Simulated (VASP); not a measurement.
The cell holds one Pd (fcc) (111) slab, with vacuum along c, ions free to move until forces fall under 0.03 eV/Å, no reconstruction beyond this cell, dipole correction on.

Data:

```xyz
5
Lattice="2.7681 0.0000 0.0000 -1.3841 2.3973 0.0000 0.0000 0.0000 26.3963" Properties=species:S:1:pos:R:3 pbc="T T T"
Pd     1.3841     0.7991     8.6720
Pd     0.0000     1.5982    10.9451
Pd     0.0000     0.0000    13.1982
Pd     1.3841     0.7991    15.4513
Pd     0.0000     1.5982    17.7243
```

These are r2SCAN meta-GGA, VASP's PBE PAW potentials (set 64) (plane waves; VASP) values and carry that method's errors. Run with 400 eV cut-off, 11×11×1 Γ-centred mesh, first-order Methfessel-Paxton smearing of 0.10 eV, potentials Pd.

Slab and bulk use different k-meshes, so the surface energy is good to a few per cent at best.

Task: Predict its surface energy, work function, band gap (on the k-mesh).

Result: 
```
Quantity                                                    Result
------------------------  ----------------------------------------
surface energy                                           1.60 J/m²
work function                                              5.15 eV
band gap (on the k-mesh)  none (metal, semimetal or under 0.01 eV)
```

Measured: work function 5.67 eV (computed value off by -0.52 eV), as given by Abhirup Patra et al., Proceedings of the National Academy of Sciences (2017), arXiv:1702.08515.

The cell is a thin slab with vacuum, built from Pd (fcc): (111) face.
